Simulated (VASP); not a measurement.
# LiGa3 (Pm-3m) in VASP: further runs

LiGa3 is run at these levels: r2SCAN; tasks: single point.

Everything below comes from runs of VASP 6.6.1. Logs are shortened: lines on timing, memory, paths and dates and some standing lists are left out, and cuts for length are marked.

### 1 The cell of the first run

The structure is cubic, space group Pm-3m (No. 221). The conventional cell has a = 4.177 Å, b = 4.177 Å, c = 4.177 Å, α = 90.00°, β = 90.00°, γ = 90.00°. Within 3.9 Å of Li (site symmetry m-3m) lie 12 Ga at 2.95 Å. Within 3.9 Å of Ga (site symmetry 4/mmm) lie 4 Li at 2.95 Å and 8 Ga at 2.95 Å.

### 2 Single point, r2SCAN

POSCAR

```
LiGa3
1.0
    4.1773494874      0.0000000000      0.0000000000
    0.0000000000      4.1773494874      0.0000000000
    0.0000000000      0.0000000000      4.1773494874
Li Ga
1 3
Direct
    0.0000000000      0.0000000000      0.0000000000
    0.5000000000      0.0000000000      0.5000000000
    0.0000000000      0.5000000000      0.5000000000
    0.5000000000      0.5000000000      0.0000000000
```

INCAR.step1

```
  PREC = Accurate
  ENCUT = 520
  ISMEAR = 1
  SIGMA = 0.1
  LREAL = F
  LASPH = T
  NELM = 100
  NBANDS = 29
  GGA = PE
  ALGO = Normal
  EDIFF = 1E-4
  LWAVE = T
  LCHARG = F
```

INCAR.step2

```
  PREC = Accurate
  ENCUT = 520
  EDIFF = 1E-6
  ISMEAR = 1
  SIGMA = 0.1
  LREAL = F
  LASPH = T
  NELM = 100
  ALGO = Normal
  ISIF = 2
  LWAVE = F
  LCHARG = F
  METAGGA = R2SCAN
  LMIXTAU = T
  NBANDS = 29
  ISTART = 1
```

KPOINTS

```
regular mesh
0
Gamma
  6 6 6
```

Potentials or basis: VASP PAW PBE potentials, release 64 (Li_sv, Ga_d).

Command:

```
$ cat potpaw_PBE.64/Li_sv/POTCAR potpaw_PBE.64/Ga_d/POTCAR > POTCAR
$ cp INCAR.step1 INCAR
$ mpirun -np 1 vasp_std > vasp.out
$ cp INCAR.step2 INCAR
$ mpirun -np 1 vasp_std > vasp.out
```

OUTCAR:

```text
PREC = Accurate
   ENCUT = 520
   EDIFF = 1E-6
   ISMEAR = 1
   LREAL = F
   LASPH = T
   NELM = 100
   ISIF = 2
   METAGGA = R2SCAN
   ISTART = 1

 ion  position               nearest neighbor table
   1  0.000  0.000  0.000-
   2  0.500  0.000  0.500-
   3  0.000  0.500  0.500-
   4  0.500  0.500  0.000-

  LATTYP: Found a simple cubic cell.
 ALAT       =     4.1773494874

  Lattice vectors:

 A1 = (   4.1773494874,   0.0000000000,   0.0000000000)
 A2 = (   0.0000000000,   4.1773494874,   0.0000000000)
 A3 = (   0.0000000000,   0.0000000000,   4.1773494874)

Analysis of symmetry for initial positions (statically):
=====================================================================
 Subroutine PRICEL returns:
 Original cell was already a primitive cell.

 Routine SETGRP: Setting up the symmetry group for a
 simple cubic supercell.

 Subroutine GETGRP returns: Found 48 space group operations
 (whereof 48 operations were pure point group operations)
 out of a pool of 48 trial point group operations.

The static configuration has the point symmetry O_h .

Analysis of symmetry for dynamics (positions and initial velocities):
=====================================================================
 Subroutine PRICEL returns:
 Original cell was already a primitive cell.

 Routine SETGRP: Setting up the symmetry group for a
 simple cubic supercell.

 Subroutine GETGRP returns: Found 48 space group operations
 (whereof 48 operations were pure point group operations)
 out of a pool of 48 trial point group operations.

The dynamic configuration has the point symmetry O_h .

 Subroutine INISYM returns: Found 48 space group operations
 (whereof 48 operations are pure point group operations),
 and found     1 'primitive' translations

----------------------------------------------------------------------------------------

                                     Primitive cell

  volume of cell :      72.8958

  direct lattice vectors                    reciprocal lattice vectors
     4.177349487  0.000000000  0.000000000     0.239386243  0.000000000  0.000000000
     0.000000000  4.177349487  0.000000000     0.000000000  0.239386243  0.000000000
     0.000000000  0.000000000  4.177349487     0.000000000  0.000000000  0.239386243

  length of vectors
     4.177349487  4.177349487  4.177349487     0.239386243  0.239386243  0.239386243

  position of ions in fractional coordinates (direct lattice)
     0.000000000  0.000000000  0.000000000
     0.500000000  0.000000000  0.500000000
     0.000000000  0.500000000  0.500000000
     0.500000000  0.500000000  0.000000000

  ion indices of the primitive-cell ions
   primitive index   ion index
                 1           1
                 2           2
                 3           3
                 4           4

----------------------------------------------------------------------------------------

 KPOINTS: regular mesh

Automatic generation of k-mesh.
 Grid dimensions read from file:
 generate k-points for:    6    6    6

 Generating k-lattice:

  Cartesian coordinates                     Fractional coordinates (reciprocal lattice)
     0.039897707  0.000000000  0.000000000     0.166666667  0.000000000  0.000000000
     0.000000000  0.039897707  0.000000000     0.000000000  0.166666667  0.000000000
     0.000000000  0.000000000  0.039897707     0.000000000  0.000000000  0.166666667

  Length of vectors
     0.039897707  0.039897707  0.039897707

  Shift w.r.t. Gamma in fractional coordinates (k-lattice)
     0.000000000  0.000000000  0.000000000

 Subroutine IBZKPT returns following result:
 ===========================================

 Found     20 irreducible k-points:

 Following reciprocal coordinates:
            Coordinates               Weight
  0.000000  0.000000  0.000000      1.000000
  0.166667  0.000000  0.000000      6.000000
  0.333333  0.000000  0.000000      6.000000
  0.500000  0.000000  0.000000      3.000000
  0.166667  0.166667  0.000000     12.000000
  0.333333  0.166667  0.000000     24.000000
[... 12 lines left out ...]
  0.500000  0.500000  0.333333      6.000000
  0.500000  0.500000  0.500000      1.000000
   k-points           NKPTS =     20   k-points in BZ     NKDIM =     20   number of bands    NBANDS=     29
   number of dos      NEDOS =    301   number of ions     NIONS =      4
   total plane-waves  NPLWV =  32768
   dimension x,y,z NGX =    32 NGY =   32 NGZ =   32
   dimension x,y,z NGXF=    64 NGYF=   64 NGZF=   64
   ions per type =               1   3
   NGX,Y,Z   is equivalent  to a cutoff of  12.74, 12.74, 12.74 a.u.
   NGXF,Y,Z  is equivalent  to a cutoff of  25.47, 25.47, 25.47 a.u.
 SYSTEM =  unknown system
   PREC   = accura    normal or accurate (medium, high low for compatibility)
   ISTART =      1    job   : 0-new  1-cont  2-samecut
   ICHARG =      0    charge: 1-file 2-atom 10-const
   ISPIN  =      1    spin polarized calculation?
   LNONCOLLINEAR =      F non collinear calculations
   LSORBIT =      F    spin-orbit coupling
   LASPH  =      T    aspherical Exc in radial PAW
   ENCUT  =  520.0 eV  38.22 Ry    6.18 a.u.   7.77  7.77  7.77*2*pi/ulx,y,z
   NELM   =    100;   NELMIN=  2; NELMDL=  0     # of ELM steps
   EDIFF  = 0.1E-05   stopping-criterion for ELM
   LREAL  =      F    real-space projection
   EDIFFG = 0.1E-04   stopping-criterion for IOM
   NSW    =      0    number of steps for IOM
   IBRION =     -1    ionic relax: 0-MD 1-quasi-New 2-CG
   NFREE  =      0    steps in history (QN), initial steepest desc. (CG)
   ISIF   =      2    stress and relaxation
   ISYM   =      2    0-nonsym 1-usesym 2-fastsym
   POTIM  = 0.5000    time-step for ionic-motion
   TEBEG  =    0.0;   TEEND  =   0.0 temperature during run
   PSTRESS=    0.0 pullay stress
   NELECT =      42.0000    total number of electrons
   NUPDOWN=      -1.0000    fix difference up-down
   EMIN   =  10.00;   EMAX   =-10.00  energy-range for DOS
   EFERMI =   0.00;   METHOD = LEGACY
   ISMEAR =     1;   SIGMA  =   0.10  broadening in eV -4-tet -1-fermi 0-gaus
   EFERMI_NEDOS =   21; number of points for ismear=-14 and -15
   IALGO  =     38    algorithm
   IMIX   =      4    mixing-type and parameters
     AMIX     =   0.40;   BMIX     =  1.00
     AMIX_MAG =   1.60;   BMIX_MAG =  1.00
  volume/ion in A,a.u.               =      18.22       122.98
  Fermi-wavevector in a.u.,A,eV,Ry     =   1.362251  2.574281 25.248707  1.855728
  Thomas-Fermi vector in A             =   2.488757
   LORBIT       =      0    0 simple, 1 ext, 2 COOP (PROOUT), +10 PAW based schemes
   METAGGA = R2SCAN    functional components
   LHFCALC =     F    Hartree Fock is set to
   AEXX    =    0.0000 exact exchange contribution
   IVDW    =     0    specifies the selected vdW correction
   LEPSILON=     F    determine dielectric tensor
   LRPA    =     F    only Hartree local field effects (RPA)
 non-spin polarized calculation
 Methfessel and Paxton  Order N= 1 SIGMA  =   0.10
  energy-cutoff  :      520.00
  volume of cell :       72.90
 maximum number of plane-waves:      1984
 NGX is ok and might be reduce to    32
   NGX = 15   NGY = 15   NGZ = 15

 number of electron      41.9999957 magnetization

 Free energy of the ion-electron system (eV)
  ---------------------------------------------------
  ext. energy  EPLUGINS =         0.00000000
  ---------------------------------------------------
  free energy    TOTEN  =       -37.10842867 eV

  energy without entropy =      -37.09980580  energy(sigma->0) =      -37.10555438

 E-fermi :   4.5490     XC(G=0): -11.2324

 val. band max:        4.5461191750   @ k =   0.3333   0.1667   0.1667
 cond. band min:       4.5531923833   @ k =   0.5000   0.1667   0.1667
 fundamental gap:      0.0070732083
 Fermi energy:         4.5490020859

 k-point     1 :       0.0000    0.0000    0.0000
  band No.  band energies     occupation
      1     -43.8421      2.00000
      2     -11.0410      2.00000
      3     -11.0385      2.00000
      4     -11.0385      2.00000
      5     -11.0385      2.00000
      6     -10.9299      2.00000
[... 21 lines left out ...]
     28      11.7833      0.00000
     29      11.7833      0.00000

 k-point     2 :       0.1667    0.0000    0.0000
  band No.  band energies     occupation
      1     -43.8422      2.00000
      2     -11.0336      2.00000
      3     -11.0218      2.00000
      4     -11.0163      2.00000
      5     -11.0163      2.00000
      6     -10.9257      2.00000
[... 21 lines left out ...]
     28      11.4621      0.00000
     29      11.4621      0.00000

 k-point     3 :       0.3333    0.0000    0.0000
  band No.  band energies     occupation
      1     -43.8421      2.00000
      2     -11.0231      2.00000
      3     -10.9764      2.00000
      4     -10.9546      2.00000
      5     -10.9546      2.00000
      6     -10.9145      2.00000
[... 21 lines left out ...]
     28      12.0444      0.00000
     29      12.0444      0.00000

 k-point     4 :       0.5000    0.0000    0.0000
  band No.  band energies     occupation
      1     -43.8421      2.00000
      2     -11.0175      2.00000
      3     -10.9498      2.00000
      4     -10.8997      2.00000
      5     -10.8869      2.00000
      6     -10.8869      2.00000
[... 21 lines left out ...]
     28      12.6744      0.00000
     29      14.1609      0.00000

 k-point     5 :       0.1667    0.1667    0.0000
  band No.  band energies     occupation
      1     -43.8421      2.00000
      2     -11.0199      2.00000
      3     -11.0124      2.00000
      4     -11.0032      2.00000
      5     -10.9919      2.00000
      6     -10.9154      2.00000
[... 21 lines left out ...]
     28      10.8335      0.00000
     29      11.7653      0.00000
[... 382 lines left out ...]
     28      14.1257      0.00000
     29      14.2235      0.00000

 k-point    18 :       0.5000    0.3333    0.3333
  band No.  band energies     occupation
      1     -43.8419      2.00000
      2     -10.9715      2.00000
      3     -10.9500      2.00000
      4     -10.9312      2.00000
      5     -10.9284      2.00000
      6     -10.9181      2.00000
[... 21 lines left out ...]
     28      13.6661      0.00000
     29      14.5038      0.00000

 k-point    19 :       0.5000    0.5000    0.3333
  band No.  band energies     occupation
      1     -43.8418      2.00000
      2     -10.9590      2.00000
      3     -10.9583      2.00000
      4     -10.9583      2.00000
      5     -10.9453      2.00000
      6     -10.9106      2.00000
[... 21 lines left out ...]
     28      15.1791      0.00000
     29      15.5759      0.00000

 k-point    20 :       0.5000    0.5000    0.5000
  band No.  band energies     occupation
      1     -43.8417      2.00000
      2     -10.9707      2.00000
      3     -10.9707      2.00000
      4     -10.9707      2.00000
      5     -10.9574      2.00000
      6     -10.9146      2.00000
[... 21 lines left out ...]
     28      15.7666      0.00000
     29      15.7666      0.00000

------------------------ aborting loop because EDIFF is reached ----------------------------------------

  FORCE on cell =-STRESS in cart. coord.  units (eV):
  Direction    XX          YY          ZZ          XY          YZ          ZX
  --------------------------------------------------------------------------------------
  -------------------------------------------------------------------------------------
  Total       -2.2205560     -2.2205560     -2.2205560      0.0000000      0.0000000      0.0000000
  in kB      -48.8056254    -48.8056254    -48.8056254      0.0000000      0.0000000      0.0000000
  external PRESSURE =     -48.8056254 kB  Pullay stress =       0.0000000 kB

 VOLUME and BASIS-vectors are now :
 -----------------------------------------------------------------------------
  energy-cutoff  :      520.00
  volume of cell :       72.90
      direct lattice vectors                 reciprocal lattice vectors
     4.177349487  0.000000000  0.000000000     0.239386243  0.000000000  0.000000000
     0.000000000  4.177349487  0.000000000     0.000000000  0.239386243  0.000000000
     0.000000000  0.000000000  4.177349487     0.000000000  0.000000000  0.239386243

 POSITION                                       TOTAL-FORCE (eV/Angst)
 -----------------------------------------------------------------------------------
      0.00000      0.00000      0.00000         0.000000      0.000000      0.000000
      2.08867      0.00000      2.08867         0.000000      0.000000      0.000000
      0.00000      2.08867      2.08867         0.000000      0.000000      0.000000
      2.08867      2.08867      0.00000         0.000000      0.000000      0.000000
 -----------------------------------------------------------------------------------
    total drift:                                0.000000     -0.000000     -0.000000

  FREE ENERGIE OF THE ION-ELECTRON SYSTEM (eV)
  ---------------------------------------------------
  free  energy   TOTEN  =       -37.1084286677 eV

  energy  without entropy=      -37.0998057967  energy(sigma->0) =      -37.10555438
```

Wall time 90 s (1 thread of Intel Xeon Platinum 8559C (Emerald Rapids), shared host); peak memory 0.2 GiB.

Results:

- Free energy: -37.1084 eV
- Band gap on the k mesh: zero (band 21 reaches 6.81 eV, above the bottom of band 22 at 1.36 eV)

Caveat: the cutoff is under 1.25 times the usual one of these potentials, so pressure, stress and relaxed cells hold a basis-set (Pulay) error; the PAW data sets were made with another functional, which shifts forces and pressure a little.

### 3 Single point, r2SCAN

This run uses another cell than the first one, of 18.90 Å³/atom, 1.037 times its volume.

POSCAR

```
LiGa3
1.0
    4.2282977951      0.0000000000      0.0000000000
    0.0000000000      4.2282977951      0.0000000000
    0.0000000000      0.0000000000      4.2282977951
Li Ga
1 3
Direct
    0.0000000000      0.0000000000      0.0000000000
    0.5000000000      0.0000000000      0.5000000000
    0.0000000000      0.5000000000      0.5000000000
    0.5000000000      0.5000000000      0.0000000000
```

INCAR.step1: that of step 2 with these lines changed.

```diff
@@ -6,3 +6,3 @@
   LASPH = T
-  NELM = 100
+  NELM = 60
   NBANDS = 29
```

INCAR.step2: that of step 2 with these lines changed.

```diff
@@ -7,3 +7,3 @@
   LASPH = T
-  NELM = 100
+  NELM = 60
   ALGO = Normal
```

KPOINTS

```
Automatic mesh
0
Gamma
  6 6 6
```

Potentials or basis: VASP PAW PBE potentials, release 64 (Li_sv, Ga_d).

Command:

```
$ cat potpaw_PBE.64/Li_sv/POTCAR potpaw_PBE.64/Ga_d/POTCAR > POTCAR
$ cp INCAR.step1 INCAR
$ mpirun -np 1 vasp_std > vasp.out
$ cp INCAR.step2 INCAR
$ mpirun -np 1 vasp_std > vasp.out
```

Wall time 96 s (1 thread of Intel Xeon Platinum 8559C (Emerald Rapids), shared host); peak memory 0.2 GiB.

It converged, with:

| Quantity | Value |
| --- | --- |
| Free energy | -37.0207 eV |
| Band gap on the k mesh | zero (band 21 reaches 6.50 eV, above the bottom of band 22 at 1.21 eV) |

Levels at points of the mesh, in eV from the Fermi level:
```
           k point  band 19  band 20  band 21  band 22  band 23  band 24
(0.00, 0.00, 0.00)    -2.11    -1.88    -1.88    -1.88     3.52     5.54
(0.50, 0.00, 0.00)    -1.20    -0.07    -0.07     1.27     1.27     1.98
(0.50, 0.50, 0.00)    -6.46    -3.34     2.26     2.31     2.46     2.46
(0.50, 0.50, 0.50)    -5.00    -4.06    -3.03    -3.03    -3.03     2.68
```

Caveat: the cutoff is under 1.25 times the usual one of these potentials, so pressure, stress and relaxed cells hold a basis-set (Pulay) error; the PAW data sets were made with another functional, which shifts forces and pressure a little.
